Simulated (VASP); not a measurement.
# Sr4In2Pt3 (a cell with a defect) in VASP: further runs, part 2 of 2

VASP 6.6.1. Earlier steps stand in the parts before.

## Step 3: Single point, PBE

INCAR reads:

```
  PREC = Accurate
  ENCUT = 520
  EDIFF = 1E-6
  ISMEAR = 0
  SIGMA = 0.1
  LREAL = F
  LASPH = T
  NELM = 100
  ALGO = Fast
  ISIF = 2
  LWAVE = F
  LCHARG = F
  GGA = PE
  NBANDS = 58
```

KPOINTS reads:

```
Automatic mesh
0
Gamma
  3 3 2
```

POSCAR reads:

```
Sr4In2Pt3
1.0
    5.1340080000      2.9950050000      0.0000000000
    5.1340080000     -2.9950050000      0.0000000000
    1.8917630000      0.0000000000     -8.0846330000
Pt In Sr
3 2 4
Direct
    0.2686224506      0.9943110554      1.0022641720
    0.7318351175     -0.0049496291     -0.0018284071
    0.9999772432      0.3825882906      0.4967976901
    0.1401953096      0.8785463307      0.7350229751
    0.8616407736      0.1269498465      0.2623562504
    0.5082158622      0.2108724521      0.6464159845
    0.7922384934      0.5077748614      0.8526295504
    0.4881335272      0.7965981207      0.3533441778
    0.2117857262      0.4860543835      0.1390561575
```

Potentials or basis: VASP PAW PBE potentials, release 64 (Pt, In_d, Sr_sv).

Started as:

```
> cat potpaw_PBE.64/Pt/POTCAR potpaw_PBE.64/In_d/POTCAR potpaw_PBE.64/Sr_sv/POTCAR > POTCAR
> mpirun -np 1 vasp_std > vasp.out
```

OUTCAR:

```text
PREC = Accurate
   ENCUT = 520
   EDIFF = 1E-6
   ISMEAR = 0
   LREAL = F
   LASPH = T
   NELM = 100
   ISIF = 2
   GGA = PE

 ion  position               nearest neighbor table
   1  0.269  0.994  0.002-   2 2.75   4 2.79   5 2.81   9 3.17   9 3.18   2 3.20   8 3.20   7 3.20
                             7 3.26   6 3.33
   2  0.732  0.995  0.998-   1 2.75   5 2.82   4 2.83   9 3.18   7 3.19   1 3.20   6 3.21   7 3.21
                             9 3.24   8 3.29
   3  1.000  0.383  0.497-   7 3.05   9 3.06   4 3.07   8 3.10   6 3.11   5 3.13   6 3.48   8 3.51

   4  0.140  0.879  0.735-   1 2.79   2 2.83   3 3.07   8 3.40   6 3.43   7 3.50   6 3.50   7 3.60
                             6 3.61   7 3.61   9 3.66
   5  0.862  0.127  0.262-   1 2.81   2 2.82   3 3.13   8 3.41   6 3.43   8 3.52   9 3.55   9 3.58
                             9 3.62   8 3.63   7 3.67
   6  0.508  0.211  0.646-   3 3.11   2 3.21   1 3.33   4 3.43   5 3.43   3 3.48   4 3.50   4 3.61
                             7 3.76   8 3.80   7 3.82   8 3.84   7 3.88   9 4.41   9 4.57
   7  0.792  0.508  0.853-   3 3.05   2 3.19   1 3.20   2 3.21   1 3.26   4 3.50   4 3.60   4 3.61
                             5 3.67   9 3.71   6 3.76   6 3.82   9 3.83   6 3.88   8 4.51   8 4.53
   8  0.488  0.797  0.353-   3 3.10   1 3.20   2 3.29   4 3.40   5 3.41   3 3.51   5 3.52   5 3.63
[... 206 lines left out ...]
      6     -12.6278      2.00000
[... 599 lines left out ...]
     57       7.7930      0.00000
     58       8.2655      0.00000

------------------------ aborting loop because EDIFF is reached ----------------------------------------

  FORCE on cell =-STRESS in cart. coord.  units (eV):
  Direction    XX          YY          ZZ          XY          YZ          ZX
  --------------------------------------------------------------------------------------
  -------------------------------------------------------------------------------------
  Total        0.3329310      0.7224128      0.8421330     -0.2223025     -0.1143306     -1.1695714
  in kB        2.1454601      4.6553421      5.4268385     -1.4325527     -0.7367641     -7.5369032
  external PRESSURE =       4.0758802 kB  Pullay stress =       0.0000000 kB

 VOLUME and BASIS-vectors are now :
 -----------------------------------------------------------------------------
  energy-cutoff  :      520.00
  volume of cell :      248.62
      direct lattice vectors                 reciprocal lattice vectors
     5.134008000  2.995005000  0.000000000     0.097389798  0.166944629  0.022788717
     5.134008000 -2.995005000  0.000000000     0.097389798 -0.166944629  0.022788717
     1.891763000  0.000000000 -8.084633000     0.000000000  0.000000000 -0.123691453

 POSITION                                       TOTAL-FORCE (eV/Angst)
 -----------------------------------------------------------------------------------
      6.48819     -2.17344     -0.01830         0.051476     -0.006233      0.019172
     10.75415     -0.78833     -8.06985         0.035984     -0.037937     -0.031833
      8.03793      1.84908     -4.01643        -0.511884      0.296022     -0.007167
      6.62072     -2.21136     -5.94239         0.049241     -0.029314     -0.000770
      5.57175      2.20040     -2.12105         0.112589     -0.058903     -0.005954
      4.91467      0.89054     -5.22604         0.052278     -0.079072     -0.001200
      8.28725      0.85197     -6.89320         0.069789     -0.040654      0.020972
      7.26427     -0.92385     -2.85666         0.097303     -0.035676     -0.014946
      3.84578     -0.82144     -1.12422         0.043225     -0.008233      0.021726
 -----------------------------------------------------------------------------------
    total drift:                                0.000221     -0.000391      0.000115

  FREE ENERGIE OF THE ION-ELECTRON SYSTEM (eV)
  ---------------------------------------------------
  free  energy   TOTEN  =       -35.7969687560 eV

  energy  without entropy=      -35.7693678422  energy(sigma->0) =      -35.78316830
```

OSZICAR:

```text
N       E                     dE             d eps       ncg     rms          rms(c)
DAV:   1     0.965854238020E+03    0.96585E+03   -0.43670E+04  1160   0.173E+03
DAV:   2     0.992234094188E+02   -0.86663E+03   -0.82606E+03  1220   0.454E+02
DAV:   3    -0.264354255265E+02   -0.12566E+03   -0.11755E+03  1562   0.167E+02
[... 22 lines left out ...]
RMM:  26    -0.357969635756E+02   -0.25838E-05   -0.27517E-05  1560   0.147E-02    0.766E-03
RMM:  27    -0.357969653569E+02   -0.17813E-05   -0.19621E-05  1502   0.135E-02    0.799E-03
RMM:  28    -0.357969668271E+02   -0.14701E-05   -0.16163E-05  1525   0.125E-02    0.821E-03
RMM:  29    -0.357969678805E+02   -0.10534E-05   -0.11902E-05  1463   0.115E-02    0.856E-03
RMM:  30    -0.357969687560E+02   -0.87547E-06   -0.99171E-06  1413   0.107E-02
   1 F= -.35796969E+02 E0= -.35783168E+02  d E =-.276009E-01
```

stdout:

```text
POSCAR found type information on POSCAR PtInSr
 POSCAR found :  3 types and       9 ions
 scaLAPACK will be used
 LDA part: xc-table for (Slater+PW92), standard interpolation
 POSCAR, INCAR and KPOINTS ok, starting setup
 FFT: planning ... GRIDC
 FFT: planning ... GRID_SOFT
 FFT: planning ... GRID
 WAVECAR not read
 entering main loop
WARNING in EDDRMM: call to ZHEGV failed, returncode =   8  4     36
WARNING in EDDRMM: call to ZHEGV failed, returncode =   6  3     33
WARNING in EDDRMM: call to ZHEGV failed, returncode =   8  4     26
WARNING in EDDRMM: call to ZHEGV failed, returncode =   6  3     35
WARNING in EDDRMM: call to ZHEGV failed, returncode =   8  4     32
WARNING in EDDRMM: call to ZHEGV failed, returncode =   8  4     41
WARNING in EDDRMM: call to ZHEGV failed, returncode =   8  4     23
WARNING in EDDRMM: call to ZHEGV failed, returncode =   8  4     25
WARNING in EDDRMM: call to ZHEGV failed, returncode =   6  3     25
WARNING in EDDRMM: call to ZHEGV failed, returncode =   6  3     19
WARNING in EDDRMM: call to ZHEGV failed, returncode =   6  3     37
```

It took 5.1 min on 1 thread of AMD EPYC 9R14 (Zen 4), shared host; peak memory 0.42 GiB.

Results:

- Free energy: -35.7970 eV
- Pressure: 0.4 GPa
- Largest force: 0.591 eV/Å
- Band gap on the k mesh: none (metal or under the smearing width)

Forces on the atoms (eV/Å):
```
Pt   0.051 -0.006  0.019
Pt   0.036 -0.038 -0.032
Pt  -0.512  0.296 -0.007
In   0.049 -0.029 -0.001
In   0.113 -0.059 -0.006
Sr   0.052 -0.079 -0.001
Sr   0.070 -0.041  0.021
Sr   0.097 -0.036 -0.015
Sr   0.043 -0.008  0.022
```

Caveat: the k mesh is coarse (spacing up to 0.41 Å⁻¹), so the values aren't converged. Spin-orbit coupling is left out, which matters for the levels of Pt.
